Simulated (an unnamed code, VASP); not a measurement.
# TiS: VASP beside the unnamed code

One calculation is typed for both programs; each brings its own data sets and cutoff. How far apart do they land?

Method: plane waves, with VASP 6.6.1 beside it; single point at LDA, in the unnamed code.

### 1. The structure

The structure is hexagonal, space group P-6m2 (No. 187). The conventional cell has a = 3.267 Å, b = 3.267 Å, c = 3.217 Å, α = 90.00°, β = 90.00°, γ = 120.00°. Nearest to Ti lie 6 S at 2.48 Å. Nearest to S lie 6 Ti at 2.48 Å. Farther neighbours and most contacts between anions are not listed.

### 2. The unnamed code: single point, LDA

The unnamed code runs on its default PAW (the set named soft_2) files.

With cell and atoms fixed, the geometry can't cause a difference; cores, projectors, grids and the points listed under the comparison can.

File input.yaml:

```yaml
crystal:
  lattice:
    - [4.9007561722, 2.8294528953, 0.0]
    - [1.0e-10, -5.6589057906, 0.0]
    - [0.0, 0.0, -6.43412422]
  atoms:
    - { symbol: Ti, position: [0.6666666667, 0.6666666667, 0.5] }
    - { symbol: Ti, position: [0.6666666667, 0.6666666667, 0.0] }
    - { symbol: Ti, position: [0.3333333334, 0.0, 0.5] }
    - { symbol: Ti, position: [0.3333333334, 0.0, 0.0] }
    - { symbol: Ti, position: [0.0, 0.3333333334, 0.5] }
    - { symbol: Ti, position: [0.0, 0.3333333334, 0.0] }
    - { symbol: S, position: [0.3333333333, 0.6666666667, 0.25] }
    - { symbol: S, position: [0.3333333333, 0.6666666667, 0.75] }
    - { symbol: S, position: [0.0, 0.0, 0.25] }
    - { symbol: S, position: [0.0, 0.0, 0.75] }
    - { symbol: S, position: [0.6666666667, 0.3333333333, 0.25] }
    - { symbol: S, position: [0.6666666667, 0.3333333333, 0.75] }
hamiltonian:
  xc: lda
  pseudopotentials: { kind: paw }
kpoints:
  mp_grid: { grid: [4, 4, 3] }
scf:
  occupations: { method: gaussian, width: 0.05 }
  n_extra_bands: 7
output:
  forces: true
  stress: true
  eigenvalues: true
```

Launch:

```sh
dft run input.yaml --threads 4 --pin off --max-ram 9216MiB --backend cpu --events-out ev --progress --plain --runs-dir out
```

Numbers of over 12 decimals in the logs are rounded to 6 here.

The log of the run:

```text
scf.n_extra_bands = 7 over 54 filled bands (N_el = 108.0): the run solves 61 bands
Engine: dft, aarch64-unknown-linux-gnu
Pseudopotentials: kind: paw
Pseudopotential: Ti, paw, valence charge 12, recommended cutoff 420 eV (normal), Ti.paw
Pseudopotential: S, paw, valence charge 6, recommended cutoff 420 eV (normal), S.paw
Functional definition: SPW92
  exchange = slater_x
  correlation = pw_c
Crystal: 12 atoms, lattice volume = 178.437 Å³
Basis set: ecut = 420 eV, 3525 PW (Γ)
Bands: 61, of which v1, the nominal top of the filled ones, is band 54 counted from 1 (53 counted from 0)
Symmetry: 72 space group operations
Space group: P-6m2 (ITA 187), of the structure as read, at distance tolerance 5.6e-5 Å
k-points: 8 of 48 (time reversal used)
Non-local potential: Ti, projectors of the file, l = 0: 3, l = 1: 2, l = 2: 3, l = 3: 1
Non-local potential: S, projectors of the file, l = 0: 2, l = 1: 2, l = 2: 2
PAW form: soft (Blöchl's): semilocal exchange-correlation on the pseudo side does not see the compensation charge
PAW frozen core: Ti, regenerated for the run's functional, and the local potential with it (the file was generated under x = pbe(κ = 0.804, μ = 0.219515), c = pbe(β = 0.066725))
PAW frozen core: S, regenerated for the run's functional, and the local potential with it (the file was generated under x = pbe(κ = 0.804, μ = 0.219515), c = pbe(β = 0.066725))
PAW one-centre angular grid: Ti, 590 points (default); XC on 64 Gauss nodes
PAW one-centre angular grid: S, 110 points (default); XC on 64 Gauss nodes
Initial density: superposition of atomic densities (neutral atoms: chi_scale 0, normalization atom), corrected by the library's trained network
Initial wavefunctions: pseudopotential atomic-orbital guess
Functional: x = slater, c = lda
SCF iter   1: F=—  HF=-19939.201181 eV  |F-HF|=—  |Δ(HF+E_count)|=         —  Δρ=8.42e-3  dr2=8.08e-2  ethr=1.77e-3  ⟨swp⟩=5.8  Hψ=1891  notcnv=0
preconditioner: auto → Resta (q_TF=auto, 2.509 Å⁻¹)  ε∞=10.7  [insulator: Δε(μ)=0.079 eV  Ē_g=6.911 eV  σ=0.050 eV  W_gap=0.70  n_scr=52 (ndim 8)  ℏωp=21.5 eV  f_vac=0.000  D(μ)=2.16/eV (n_scr^D=8)  ε∞_Penn≈10.7]
SCF iter   2: F=—  HF=-19939.182112 eV  |F-HF|=—  |Δ(HF+E_count)|=   1.91e-2  Δρ=4.30e-3  dr2=2.50e-2  ethr=7.48e-5  ⟨swp⟩=2.2  Hψ=709  notcnv=0  defer=17
SCF iter   3: F=—  HF=-19939.176131 eV  |F-HF|=—  |Δ(HF+E_count)|=   5.98e-3  Δρ=1.34e-3  dr2=2.39e-3  ethr=2.31e-5  ⟨swp⟩=2.0  Hψ=615  notcnv=0  defer=17
SCF iter   4: F=—  HF=-19939.175466 eV  |F-HF|=—  |Δ(HF+E_count)|=   6.65e-4  Δρ=2.62e-4  dr2=1.14e-4  ethr=2.22e-6  ⟨swp⟩=3.0  Hψ=925  notcnv=0  defer=17
SCF iter   5: F=—  HF=-19939.175452 eV  |F-HF|=—  |Δ(HF+E_count)|=   1.40e-5  Δρ=5.02e-5  dr2=3.73e-6  ethr=1.05e-7  ⟨swp⟩=2.0  Hψ=624  notcnv=0  defer=17
SCF iter   6: F=—  HF=-19939.175471 eV  |F-HF|=—  |Δ(HF+E_count)|=   1.88e-5  Δρ=9.43e-6  dr2=1.58e-7  ethr=3.46e-9  ⟨swp⟩=1.9  Hψ=483  notcnv=0  defer=17
SCF iter   7: F=-19939.175471 eV  HF=-19939.175471 eV  |F-HF|=1.49e-10  |Δ(HF+E_count)|=   8.03e-9  Δρ=1.06e-6  dr2=1.62e-9  ethr=9.26e-11  ⟨swp⟩=10.0  Hψ=1819  notcnv=0
SCF 1 converged in 7 iterations: F = -19939.175471 eV  dr2 = 1.62e-9
  greatest PAW one-centre occupation: 0.999 electrons in one spin orbital (limit 2), on the Ti atom at site 5 (counted from 0), in its partial waves of l = 0
SCF converged after 7 iterations
Free energy (F): -19939.175471 eV
Harris-Foulkes:  -19939.175471 eV  (|F-HF|=1.49e-10)
Internal energy: -19939.172393 eV  (E = F + TS)
E sigma→0 (E₀):  -19939.173932 eV
Entropy (-TS):   -0.003079 eV (-0.257 meV/atom)
Fermi energy:    13.243793 eV
--- Per-component energies (eV) ---
  E_band       = -796.467123
  E_kinetic    = 2301.139532
  E_local      = -5605.384211  (includes V_loc(G=0)·N_el)
  E_nonlocal   = 245.191472
  E_hartree    = 2300.571618
  E_xc         = -1171.950064
  E_vxc        = -1275.335513  (∫ρ·V_xc dr)
  E_paw        = -9407.476899  (= ΣΔE_a)
  E_vpaw       = -1063.221611  (= ΣTr[D̂ρ^β])
  E_aug_tail   = 0.000587  (compensation charges beyond the density's cutoff)
  E_ewald      = -8604.139315
  E_core_change = 2.874887  (= ΣΔE_core)
  E_smearing   = -0.003079  (= −TS)
  E_closure    = -0.000000  (closes the sum)
  Σ components = -19939.175471   (vs F -19939.175471, Δ=0.00e0)
--- Forces (eV/Å), atoms counted from 1 ---
  atom   1  Ti    -0.00000000    -0.00000000    -0.00000000
  atom   2  Ti    -0.00000000    -0.00000000     0.00000000
  atom   3  Ti     0.00000000     0.00000000    -0.00000000
  atom   4  Ti    -0.00000000     0.00000000    -0.00000000
  atom   5  Ti    -0.00000000    -0.00000000    -0.00000000
  atom   6  Ti    -0.00000000    -0.00000000     0.00000000
  atom   7  S      0.00000000    -0.00000000    -0.00000000
  atom   8  S      0.00000000    -0.00000000     0.00000000
  atom   9  S      0.00000000    -0.00000000    -0.00000000
  atom  10  S      0.00000000    -0.00000000     0.00000000
  atom  11  S      0.00000000    -0.00000000     0.00000000
  atom  12  S      0.00000000    -0.00000000    -0.00000000
  max |Σ_I F_I| component: 1.34e-16 eV/Å
--- Stress (GPa, compression-positive) ---
       -8.466240      -0.000000      -0.000000
       -0.000000      -8.466240       0.000000
       -0.000000       0.000000     -10.580250
  P = ⅓ Tr σ = -9.1709 GPa (-91.709 kbar)
--- Band table (eV; the first three rows and the last of 8) ---
  k-point 0: bands = [... 50 lower, 13.1520, 13.2050, 13.2050, 13.2861, 13.2861, 13.8483, 13.8483, 14.3917, ... 3 higher]
  k-point 1: bands = [... 50 lower, 13.0206, 13.0460, 13.0460, 13.2185, 13.2185, 13.8252, 13.8252, 14.1721, ... 3 higher]
  k-point 2: bands = [... 50 lower, 12.7309, 12.8599, 12.8616, 13.0436, 13.5098, 13.5625, 13.6117, 14.1761, ... 3 higher]
  k-point 7: bands = [... 50 lower, 12.2689, 12.5538, 12.5608, 12.5608, 13.9254, 13.9713, 14.2052, 14.2052, ... 3 higher]
```

Run time: 2.1 s. Hardware: 4 threads of Arm Neoverse V1, shared host; peak memory 0.5 GiB.

The run ends at a pressure of -9.17 GPa.

### 3. VASP: single point, LDA

The same cell, functional (in two slightly different forms), mesh and smearing now go to VASP, with its own data sets and cutoff.

Lines of VASP's logs that name or quote its potential files are left out.

File INCAR:

```
SYSTEM = TiS
PREC = Accurate
ENCUT = 400
EDIFF = 1E-05
NELM = 100
ISMEAR = 0
SIGMA = 0.05
LREAL = .FALSE.
ALGO = Normal
GGA = CA
NBANDS = 66
LASPH = .TRUE.
LWAVE = .FALSE.
LCHARG = .FALSE.
KPAR = 4
NCORE = 2
ICORELEVEL = 1
```

File POSCAR:

```
TiS
1.0
    4.9007561722      2.8294528953      0.0000000000
    0.0000000001     -5.6589057906      0.0000000000
    0.0000000000      0.0000000000     -6.4341242200
Ti Ti S
1 5 6
Direct
    0.6666666667      0.6666666667      0.5000000000
    0.6666666667      0.6666666667      0.0000000000
    0.3333333334      0.0000000000      0.5000000000
    0.3333333334      0.0000000000      0.0000000000
    0.0000000000      0.3333333334      0.5000000000
    0.0000000000      0.3333333334      0.0000000000
    0.3333333333      0.6666666667      0.2500000000
    0.3333333333      0.6666666667      0.7500000000
    0.0000000000      0.0000000000      0.2500000000
    0.0000000000      0.0000000000      0.7500000000
    0.6666666667      0.3333333333      0.2500000000
    0.6666666667      0.3333333333      0.7500000000
```

File KPOINTS:

```
Automatic mesh
0
Gamma
4 4 3
0 0 0
```

PAW data sets: Ti_sv, Ti_sv and S (PBE family, release 64).

Launch:

```sh
mpirun -np 8 vasp_std
```

The log of the run:

```text
[banner, memory and clock lines left out]
running    8 mpi-ranks, on    1 nodes
 distrk:  each k-point on    2 cores,    4 groups
 distr:  one band on    2 cores,    1 groups

 POSCAR found type information on POSCAR TiTiS
 POSCAR found :  3 types and      12 ions
|                                                                             |
|               ----> ADVICE to this user running VASP <----                  |
|                                                                             |
|     You enforced a specific xc type in the INCAR file but a different       |
|     [... a line on the potential file left out ...]
|     I HOPE YOU KNOW WHAT YOU ARE DOING!                                     |
|                                                                             |

 LDA part: xc-table for (Slater(with rela. corr.)+CA(PZ))
 , standard interpolation
 POSCAR, INCAR and KPOINTS ok, starting setup
 FFT: planning ... GRIDC
 FFT: planning ... GRID_SOFT
 FFT: planning ... GRID
 WAVECAR not read
 entering main loop
       N       E                     dE             d eps       ncg     rms          rms(c)
DAV:   1     0.137614512219E+04    0.13761E+04   -0.43917E+04  1056   0.160E+03
DAV:   2     0.122889910704E+03   -0.12533E+04   -0.12167E+04  1056   0.529E+02
DAV:   3    -0.874750390938E+02   -0.21036E+03   -0.20493E+03  1506   0.190E+02
DAV:   4    -0.109424907312E+03   -0.21950E+02   -0.21787E+02  1536   0.576E+01
DAV:   5    -0.110887046369E+03   -0.14621E+01   -0.14597E+01  1656   0.131E+01    0.309E+01
DAV:   6    -0.998117087646E+02    0.11075E+02   -0.79894E+01  1420   0.469E+01    0.105E+01
DAV:   7    -0.997620236922E+02    0.49685E-01   -0.66452E+00  1472   0.118E+01    0.642E+00
DAV:   8    -0.997185543521E+02    0.43469E-01   -0.38883E-01  1402   0.275E+00    0.953E-01
DAV:   9    -0.997336097997E+02   -0.15055E-01   -0.14689E-01  1544   0.284E+00    0.108E+00
DAV:  10    -0.997206625623E+02    0.12947E-01   -0.72809E-02  1500   0.159E+00    0.490E-01
DAV:  11    -0.997222279514E+02   -0.15654E-02   -0.84069E-03  1488   0.652E-01    0.153E-01
DAV:  12    -0.997221292237E+02    0.98728E-04   -0.32066E-03  1512   0.517E-01    0.901E-02
DAV:  13    -0.997220761826E+02    0.53041E-04   -0.74691E-04  1568   0.228E-01    0.549E-02
DAV:  14    -0.997220531726E+02    0.23010E-04   -0.22273E-04  1456   0.150E-01    0.310E-02
DAV:  15    -0.997220533200E+02   -0.14739E-06   -0.64611E-05  1232   0.609E-02
   1 F= -.99722053E+02 E0= -.99720516E+02  d E =-.307407E-02
```

Parts of OUTCAR (step 3):

```text
ion  position               nearest neighbor table
   1  0.667  0.667  0.500-   9 2.48  10 2.48   7 2.48   8 2.48  11 2.48  12 2.48
   2  0.667  0.667  0.000-   9 2.48  10 2.48   7 2.48   8 2.48  11 2.48  12 2.48
   3  0.333  0.000  0.500-   7 2.48   8 2.48  11 2.48  12 2.48   9 2.48  10 2.48
   4  0.333  0.000  0.000-   7 2.48   8 2.48  11 2.48  12 2.48   9 2.48  10 2.48
   5  0.000  0.333  0.500-  11 2.48  12 2.48   7 2.48   8 2.48   9 2.48  10 2.48
   6  0.000  0.333  0.000-  11 2.48  12 2.48   7 2.48   8 2.48   9 2.48  10 2.48
   7  0.333  0.667  0.250-   3 2.48   4 2.48   5 2.48   6 2.48   1 2.48   2 2.48
   8  0.333  0.667  0.750-   3 2.48   4 2.48   5 2.48   6 2.48   1 2.48   2 2.48
   9  0.000  0.000  0.250-   1 2.48   2 2.48   3 2.48   4 2.48   5 2.48   6 2.48
  10  0.000  0.000  0.750-   1 2.48   2 2.48   3 2.48   4 2.48   5 2.48   6 2.48
  11  0.667  0.333  0.250-   5 2.48   6 2.48   3 2.48   4 2.48   1 2.48   2 2.48
  12  0.667  0.333  0.750-   5 2.48   6 2.48   3 2.48   4 2.48   1 2.48   2 2.48

  LATTYP: Found a hexagonal cell.
 ALAT       =     5.6589057905
 C/A-ratio  =     1.1369908703

 Subroutine GETGRP returns: Found 12 space group operations
 (whereof  4 operations were pure point group operations)

The static configuration has the point symmetry C_2v.
 The point group associated with its full space group is D_3h.

 Found      8 irreducible k-points:

   k-points           NKPTS =      8   k-points in BZ     NKDIM =      8   number of bands    NBANDS=     66

   dimension x,y,z NGX =    40 NGY =   40 NGZ =   42
   dimension x,y,z NGXF=    80 NGYF=   80 NGZF=   84

   ENCUT  =  400.0 eV  29.40 Ry    5.42 a.u.   9.23  9.23 10.49*2*pi/ulx,y,z

   NELECT =     108.0000    total number of electrons

 k-points in reciprocal lattice and weights: Automatic mesh
   0.00000000  0.00000000  0.00000000       0.021
   0.25000000  0.00000000  0.00000000       0.125
   0.50000000  0.00000000  0.00000000       0.062
   0.25000000  0.25000000  0.00000000       0.125
   0.00000000  0.00000000  0.33333333       0.042
   0.25000000  0.00000000  0.33333333       0.250
   0.50000000  0.00000000  0.33333333       0.125
   0.25000000  0.25000000  0.33333333       0.250

 the core state eigenenergies are
   1-  1s  -4853.9350  2s   -522.2468  2p   -429.5645
   2-  1s  -4853.9354  2s   -522.2470  2p   -429.5648
   3-  1s  -4853.9351  2s   -522.2468  2p   -429.5646
   4-  1s  -4853.9350  2s   -522.2469  2p   -429.5646
   5-  1s  -4853.9351  2s   -522.2468  2p   -429.5646
   6-  1s  -4853.9350  2s   -522.2469  2p   -429.5646
   7-  1s  -2390.7351  2s   -196.9216  2p   -141.6811
   8-  1s  -2390.7351  2s   -196.9216  2p   -141.6811
   9-  1s  -2390.7351  2s   -196.9216  2p   -141.6811
  10-  1s  -2390.7351  2s   -196.9216  2p   -141.6811
  11-  1s  -2390.7351  2s   -196.9216  2p   -141.6811
  12-  1s  -2390.7351  2s   -196.9216  2p   -141.6811

 E-fermi :   9.5276

 k-point     1 :       0.0000    0.0000    0.0000
  band No.  band energies     occupation
    ...
     49       7.4273      2.00000
     50       9.4323      1.99302
     51       9.4323      1.99302
     52       9.4890      1.72599
     53       9.4890      1.72598
     54       9.5699      0.23169
     55       9.5699      0.23169
     56      10.1279      0.00000
     57      10.1279      0.00000
     58      10.6663      0.00000
    ...

 k-point     2 :       0.2500    0.0000    0.0000
  band No.  band energies     occupation
    ...
     50       8.9675      2.00000
     51       9.0184      2.00000
     52       9.1471      2.00000
     53       9.1471      2.00000
     54       9.3228      2.00000
     55       9.7937      0.00000
     56       9.8447      0.00000
     57       9.8941      0.00000
     58      10.4617      0.00000
     59      10.7029      0.00000
    ...

 k-point     3 :       0.5000    0.0000    0.0000
  band No.  band energies     occupation
    ...
     50       8.3910      2.00000
     51       8.3911      2.00000
     52       8.7580      2.00000
     53       8.7580      2.00000
     54       8.9765      2.00000
     55      10.3448      0.00000
     56      10.3511      0.00000
     57      10.3511      0.00000
     58      10.6333      0.00000
     59      10.6334      0.00000
    ...

  Total       -8.9561579     -8.9561579    -10.9935849      0.0000000     -0.0000000      0.0000000
  in kB      -80.4168994    -80.4168994    -98.7108554      0.0000000     -0.0000000      0.0000000
  external PRESSURE =     -86.5148847 kB  Pullay stress =       0.0000000 kB

  energy-cutoff  :      400.00
  volume of cell :      178.44
      direct lattice vectors                 reciprocal lattice vectors
     4.900756172  2.829452895  0.000000000     0.204050143  0.000000000  0.000000000
     0.000000000 -5.658905791  0.000000000     0.102025072 -0.176712608  0.000000000
     0.000000000  0.000000000 -6.434124220     0.000000000  0.000000000 -0.155421308

 POSITION                                       TOTAL-FORCE (eV/Angst)
 -----------------------------------------------------------------------------------
      3.26717     -1.88630     -3.21706        -0.000000      0.000000     -0.000000
      3.26717     -1.88630      0.00000        -0.000000     -0.000000     -0.000000
      1.63359      0.94315     -3.21706        -0.000000      0.000000     -0.000000
      1.63359      0.94315      0.00000        -0.000000     -0.000000     -0.000000
      0.00000     -1.88630     -3.21706        -0.000000     -0.000000     -0.000000
      0.00000     -1.88630      0.00000        -0.000000      0.000000     -0.000000
      1.63359     -2.82945     -1.60853         0.000103      0.000059      0.000134
      1.63359     -2.82945     -4.82559         0.000103      0.000059     -0.000134
      0.00000      0.00000     -1.60853        -0.000103      0.000059      0.000134
      0.00000      0.00000     -4.82559        -0.000103      0.000059     -0.000134
      3.26717      0.00000     -1.60853         0.000000     -0.000118      0.000134
      3.26717      0.00000     -4.82559         0.000000     -0.000118     -0.000134
 -----------------------------------------------------------------------------------
    total drift:                                0.000001     -0.000000      0.000001

  FREE ENERGIE OF THE ION-ELECTRON SYSTEM (eV)
  ---------------------------------------------------
  free  energy   TOTEN  =       -99.7220533200 eV

  energy  without entropy=      -99.7189792465  energy(sigma->0) =      -99.72051628

[... 3 further parts left out ...]
```

The k-mesh is coarse for a metal. These are scalar-relativistic Kohn-Sham levels of the ground state, with no core hole, so they are not binding energies. The PAW data sets were made with PBE, though LDA sets exist; this is a small mismatch.

### 4. Comparison

Known differences besides the PAW data sets themselves: the two LDA forms differ slightly; the cutoff is 420 eV in the unnamed code and 400 eV in VASP; the unnamed code makes its cores anew for this functional, VASP keeps those of its PBE data sets. Total energies have different zeros and are not compared.

Both answers:

```csv
quantity,unnamed code,VASP,difference
pressure (GPa),-9.17,-8.65,-0.52
```

### 5. Results

```json
{
 "difference in pressure (single point, LDA)": "-0.52 GPa"
}
```

**Reading.** The difference in pressure is -0.52 GPa (single point, LDA), within the 1 GPa picked in this series as the mark of a large difference. How closely two codes agree says nothing of how well the functional describes the real material.

[Lines on the potential files, build, host, timing and source positions are cut from VASP's logs without a mark.]

[Logs are printed without paths, hosts, clocks, repeated set-up lines and the standing remarks that a program may print on its own settings, such as how far it seeks lower states.]

[Hosts, paths, dates, database ids (printed as entryN), source tags and the programs' standing remarks are cut or masked in the printed files.]
